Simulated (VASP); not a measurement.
# TaTc (Pm-3m) in VASP: single point with BLYP+D3(BJ)

Aim: the single point of TaTc with BLYP+D3(BJ).

Program: VASP 6.6.1. These are calculated values, not measurements. Logs are shortened: lines on timing, memory, paths and dates and some standing lists are left out, and cuts for length are marked.

### 1 The cell of the first run

The structure is cubic, space group Pm-3m (No. 221). Conventional cell: a = 3.153 Å, b = 3.153 Å, c = 3.153 Å, α = 90.00°, β = 90.00°, γ = 90.00°. Within 3.6 Å of Ta (site symmetry m-3m) lie 8 Tc at 2.73 Å and 6 Ta at 3.15 Å. Within 3.6 Å of Tc (site symmetry m-3m) lie 8 Ta at 2.73 Å and 6 Tc at 3.15 Å.

### 2 Single point, BLYP+D3(BJ)

File INCAR:

```
SYSTEM = TaTc
PREC = Accurate
ENCUT = 560
EDIFF = 1E-6
ISMEAR = 0
SIGMA = 0.05
LREAL = .FALSE.
LASPH = .TRUE.
NELM = 120
ALGO = Normal
ISIF = 2
LWAVE = .FALSE.
LCHARG = .FALSE.
GGA = B5
ALDAX = 1.0
AGGAX = 1.0
AGGAC = 1.0
ALDAC = 0.0
IVDW = 12
VDW_S6 = 1.0
VDW_S8 = 2.6996
VDW_A1 = 0.4298
VDW_A2 = 4.2359
NBANDS = 21
GGA_COMPAT = .FALSE.
```

File KPOINTS:

```
regular mesh
0
G
  9 9 9
  0 0 0
```

File POSCAR:

```
TaTc
1.0
    3.1530050093      0.0000000000      0.0000000000
    0.0000000000      3.1530050093      0.0000000000
    0.0000000000      0.0000000000      3.1530050093
Ta Tc
1 1
Direct
    0.0000000000      0.0000000000      0.0000000000
    0.5000000000      0.5000000000      0.5000000000
```

Potentials or basis: VASP PAW PBE potentials, release 64 (Ta_sv_GW, Tc_sv).

The run is started by

```sh
> cat potpaw_PBE.64/Ta_sv_GW/POTCAR potpaw_PBE.64/Tc_sv/POTCAR > POTCAR
> mpirun -np 1 vasp_std > vasp.out
```

OUTCAR:

```text
SYSTEM = TaTc
   PREC = Accurate
   ENCUT = 560
   EDIFF = 1E-6
   ISMEAR = 0
   LREAL = .FALSE.
   LASPH = .TRUE.
   NELM = 120
   ISIF = 2
   GGA = B5
   IVDW = 12
 IVDW          = 12

 ion  position               nearest neighbor table
   1  0.000  0.000  0.000-   2 2.73   2 2.73   2 2.73   2 2.73   2 2.73   2 2.73   2 2.73   2 2.73

   2  0.500  0.500  0.500-   1 2.73   1 2.73   1 2.73   1 2.73   1 2.73   1 2.73   1 2.73   1 2.73

  LATTYP: Found a simple cubic cell.
 ALAT       =     3.1530050093

  Lattice vectors:

 A1 = (   3.1530050093,   0.0000000000,   0.0000000000)
 A2 = (   0.0000000000,   3.1530050093,   0.0000000000)
 A3 = (   0.0000000000,   0.0000000000,   3.1530050093)

Analysis of symmetry for initial positions (statically):
=====================================================================
 Subroutine PRICEL returns:
 Original cell was already a primitive cell.

 Routine SETGRP: Setting up the symmetry group for a
 simple cubic supercell.

 Subroutine GETGRP returns: Found 48 space group operations
 (whereof 48 operations were pure point group operations)
 out of a pool of 48 trial point group operations.

The static configuration has the point symmetry O_h .

Analysis of symmetry for dynamics (positions and initial velocities):
=====================================================================
 Subroutine PRICEL returns:
 Original cell was already a primitive cell.

 Routine SETGRP: Setting up the symmetry group for a
 simple cubic supercell.

 Subroutine GETGRP returns: Found 48 space group operations
 (whereof 48 operations were pure point group operations)
 out of a pool of 48 trial point group operations.

The dynamic configuration has the point symmetry O_h .

 Subroutine INISYM returns: Found 48 space group operations
 (whereof 48 operations are pure point group operations),
 and found     1 'primitive' translations

----------------------------------------------------------------------------------------

                                     Primitive cell

  volume of cell :      31.3454

  direct lattice vectors                    reciprocal lattice vectors
     3.153005009  0.000000000  0.000000000     0.317157758  0.000000000  0.000000000
     0.000000000  3.153005009  0.000000000     0.000000000  0.317157758  0.000000000
     0.000000000  0.000000000  3.153005009     0.000000000  0.000000000  0.317157758

  length of vectors
     3.153005009  3.153005009  3.153005009     0.317157758  0.317157758  0.317157758

  position of ions in fractional coordinates (direct lattice)
     0.000000000  0.000000000  0.000000000
     0.500000000  0.500000000  0.500000000

  ion indices of the primitive-cell ions
   primitive index   ion index
                 1           1
                 2           2

----------------------------------------------------------------------------------------

 KPOINTS: regular mesh

Automatic generation of k-mesh.
 Grid dimensions read from file:
 generate k-points for:    9    9    9

 Generating k-lattice:

  Cartesian coordinates                     Fractional coordinates (reciprocal lattice)
     0.035239751  0.000000000  0.000000000     0.111111111  0.000000000  0.000000000
     0.000000000  0.035239751  0.000000000     0.000000000  0.111111111  0.000000000
     0.000000000  0.000000000  0.035239751     0.000000000  0.000000000  0.111111111

  Length of vectors
     0.035239751  0.035239751  0.035239751

  Shift w.r.t. Gamma in fractional coordinates (k-lattice)
     0.000000000  0.000000000  0.000000000

 Subroutine IBZKPT returns following result:
 ===========================================

 Found     35 irreducible k-points:

 Following reciprocal coordinates:
            Coordinates               Weight
  0.000000  0.000000  0.000000      1.000000
  0.111111  0.000000  0.000000      6.000000
  0.222222  0.000000  0.000000      6.000000
  0.333333  0.000000  0.000000      6.000000
  0.444444  0.000000  0.000000      6.000000
  0.111111  0.111111  0.000000     12.000000
[... 16 lines left out ...]
  0.333333  0.333333  0.111111     24.000000
  0.444444  0.333333  0.111111     48.000000
 [... further k-points ...]
   k-points           NKPTS =     35   k-points in BZ     NKDIM =     35   number of bands    NBANDS=     21
   number of dos      NEDOS =    301   number of ions     NIONS =      2
   total plane-waves  NPLWV =  13824
   dimension x,y,z NGX =    24 NGY =   24 NGZ =   24
   dimension x,y,z NGXF=    48 NGYF=   48 NGZF=   48
   ions per type =               1   1
   NGX,Y,Z   is equivalent  to a cutoff of  12.65, 12.65, 12.65 a.u.
   NGXF,Y,Z  is equivalent  to a cutoff of  25.31, 25.31, 25.31 a.u.
 SYSTEM =  TaTc
   PREC   = accura    normal or accurate (medium, high low for compatibility)
   ISTART =      0    job   : 0-new  1-cont  2-samecut
   ICHARG =      2    charge: 1-file 2-atom 10-const
   ISPIN  =      1    spin polarized calculation?
   LNONCOLLINEAR =      F non collinear calculations
   LSORBIT =      F    spin-orbit coupling
   LASPH  =      T    aspherical Exc in radial PAW
   ENCUT  =  560.0 eV  41.16 Ry    6.42 a.u.   6.08  6.08  6.08*2*pi/ulx,y,z
   NELM   =    120;   NELMIN=  2; NELMDL= -5     # of ELM steps
   EDIFF  = 0.1E-05   stopping-criterion for ELM
   LREAL  =      F    real-space projection
   EDIFFG = 0.1E-04   stopping-criterion for IOM
   NSW    =      0    number of steps for IOM
[... 5 lines left out ...]
   TEBEG  =    0.0;   TEEND  =   0.0 temperature during run
   PSTRESS=    0.0 pullay stress
   NELECT =      28.0000    total number of electrons
   NUPDOWN=      -1.0000    fix difference up-down
   EMIN   =  10.00;   EMAX   =-10.00  energy-range for DOS
   EFERMI =   0.00;   METHOD = LEGACY
   ISMEAR =     0;   SIGMA  =   0.05  broadening in eV -4-tet -1-fermi 0-gaus
   EFERMI_NEDOS =   21; number of points for ismear=-14 and -15
   IALGO  =     38    algorithm
   IMIX   =      4    mixing-type and parameters
     AMIX     =   0.40;   BMIX     =  1.00
     AMIX_MAG =   1.60;   BMIX_MAG =  1.00
  volume/ion in A,a.u.               =      15.67       105.76
  Fermi-wavevector in a.u.,A,eV,Ry     =   1.576653  2.979443 33.821843  2.485835
  Thomas-Fermi vector in A             =   2.677454
   LORBIT       =      0    0 simple, 1 ext, 2 COOP (PROOUT), +10 PAW based schemes
   GGA     = B5    functional components
   LHFCALC =     F    Hartree Fock is set to
   AEXX    =    0.0000 exact exchange contribution
   IVDW    =    12    specifies the selected vdW correction
   LEPSILON=     F    determine dielectric tensor
   LRPA    =     F    only Hartree local field effects (RPA)
 non-spin polarized calculation
 Gauss-broadening in eV      SIGMA  =   0.05
  energy-cutoff  :      560.00
  volume of cell :       31.35
 maximum number of plane-waves:       956
   NGX = 13   NGY = 13   NGZ = 13

 number of electron      28.0000002 magnetization

 Free energy of the ion-electron system (eV)
  ---------------------------------------------------
  ext. energy  EPLUGINS =         0.00000000
  ---------------------------------------------------
  free energy    TOTEN  =       -22.58292808 eV

  energy without entropy =      -22.58199709  energy(sigma->0) =      -22.58246258

 E-fermi :  14.0834     XC(G=0): -12.9775

 val. band max:       13.9268462843   @ k =   0.4444   0.1111   0.1111
 cond. band min:      14.0834662367   @ k =   0.3333   0.1111   0.0000
 fundamental gap:      0.1566199524
 Fermi energy:        14.0834437942

 k-point     1 :       0.0000    0.0000    0.0000
  band No.  band energies     occupation
      1     -53.7762      2.00000
      2     -52.4339      2.00000
      3     -24.6544      2.00000
      4     -24.6544      2.00000
      5     -24.6544      2.00000
      6     -20.2685      2.00000
[... 13 lines left out ...]
     20      23.1534      0.00000
     21      23.1534      0.00000

 k-point     2 :       0.1111    0.0000    0.0000
  band No.  band energies     occupation
      1     -53.7724      2.00000
      2     -52.4349      2.00000
      3     -24.6707      2.00000
      4     -24.6483      2.00000
      5     -24.6483      2.00000
      6     -20.3157      2.00000
[... 13 lines left out ...]
     20      22.3224      0.00000
     21      24.3546      0.00000

 k-point     3 :       0.2222    0.0000    0.0000
  band No.  band energies     occupation
      1     -53.7624      2.00000
      2     -52.4376      2.00000
      3     -24.7109      2.00000
      4     -24.6327      2.00000
      5     -24.6327      2.00000
      6     -20.4334      2.00000
[... 13 lines left out ...]
     20      20.6615      0.00000
     21      26.7156      0.00000

 k-point     4 :       0.3333    0.0000    0.0000
  band No.  band energies     occupation
      1     -53.7511      2.00000
      2     -52.4406      2.00000
      3     -24.7562      2.00000
      4     -24.6151      2.00000
      5     -24.6151      2.00000
      6     -20.5651      2.00000
[... 13 lines left out ...]
     20      19.3311      0.00000
     21      29.3751      0.00000

 k-point     5 :       0.4444    0.0000    0.0000
  band No.  band energies     occupation
      1     -53.7438      2.00000
      2     -52.4427      2.00000
      3     -24.7857      2.00000
      4     -24.6035      2.00000
      5     -24.6035      2.00000
      6     -20.6499      2.00000
[... 13 lines left out ...]
     20      18.9887      0.00000
     21      29.5072      0.00000
[... 382 lines left out ...]
     20      21.8140      0.00000
     21      25.4976      0.00000

 k-point    22 :       0.4444    0.2222    0.1111
  band No.  band energies     occupation
      1     -53.7354      2.00000
      2     -52.4360      2.00000
      3     -24.8112      2.00000
      4     -24.7046      2.00000
      5     -24.6197      2.00000
      6     -20.5790      2.00000
[... 13 lines left out ...]
     20      20.1123      0.00000
     21      26.3591      0.00000

 k-point    23 :       0.3333    0.3333    0.1111
  band No.  band energies     occupation
      1     -53.7344      2.00000
      2     -52.4336      2.00000
      3     -24.7956      2.00000
      4     -24.7621      2.00000
      5     -24.6181      2.00000
      6     -20.5111      2.00000
[... 13 lines left out ...]
     20      21.8931      0.00000
     21      24.7656      0.00000

 k-point    24 :       0.4444    0.3333    0.1111
  band No.  band energies     occupation
      1     -53.7302      2.00000
      2     -52.4318      2.00000
      3     -24.8272      2.00000
      4     -24.7843      2.00000
      5     -24.6107      2.00000
      6     -20.5386      2.00000
[... 13 lines left out ...]
     20      20.6659      0.00000
     21      25.0519      0.00000

 [... further k-points ...]

------------------------ aborting loop because EDIFF is reached ----------------------------------------

 Edisp (eV)   -3.21866

 E8    (eV) :    -2.5050

  FORCE on cell =-STRESS in cart. coord.  units (eV):
  Direction    XX          YY          ZZ          XY          YZ          ZX
  --------------------------------------------------------------------------------------
  -------------------------------------------------------------------------------------
  Total       0.03295     0.03295     0.03295    -0.00000     0.00000    -0.00000
  in kB       1.68445     1.68445     1.68445    -0.00000     0.00000    -0.00000
  external pressure =        1.68 kB  Pullay stress =        0.00 kB

 VOLUME and BASIS-vectors are now :
 -----------------------------------------------------------------------------
  energy-cutoff  :      560.00
  volume of cell :       31.35
      direct lattice vectors                 reciprocal lattice vectors
     3.153005009  0.000000000  0.000000000     0.317157758  0.000000000  0.000000000
     0.000000000  3.153005009  0.000000000     0.000000000  0.317157758  0.000000000
     0.000000000  0.000000000  3.153005009     0.000000000  0.000000000  0.317157758

 POSITION                                       TOTAL-FORCE (eV/Angst)
 -----------------------------------------------------------------------------------
      0.00000      0.00000      0.00000         0.000000      0.000000      0.000000
      1.57650      1.57650      1.57650         0.000000      0.000000      0.000000
 -----------------------------------------------------------------------------------
    total drift:                                0.000000      0.000000     -0.000000

  FREE ENERGIE OF THE ION-ELECTRON SYSTEM (eV)
  ---------------------------------------------------
  free  energy   TOTEN  =       -25.8015927063 eV

  energy  without entropy=      -25.8006617100  energy(sigma->0) =      -25.80112721
```

It took 30 s on 1 thread of Intel Xeon Platinum 8259CL at 2.50GHz (Skylake/Cascade Lake), shared host; peak memory 0.17 GiB.

What came out:

| Property | Result |
| --- | --- |
| Free energy | -25.8016 eV |
| Pressure | 0.2 GPa |
| Band gap on the k mesh | zero (bands 14 and 15 overlap by 1.43 eV) |
| Dispersion energy per atom | -1.609 eV |

Levels at points of the mesh, in eV from the Fermi level:
| k point | band 12 | band 13 | band 14 | band 15 | band 16 | band 17 |
| --- | --- | --- | --- | --- | --- | --- |
| (0.00, 0.00, 0.00) | -1.46 | -1.46 | -1.46 | 1.99 | 1.99 | 4.96 |

Caveat: the dispersion term is far too large for a dense solid, which distorts pressure and volume; the PAW data sets were made with another functional, which shifts forces and pressure a little; spin-orbit coupling is left out, which moves the levels of the heavy elements.

The gap in the log of VASP goes by the Fermi energy; the results here count the filled bands.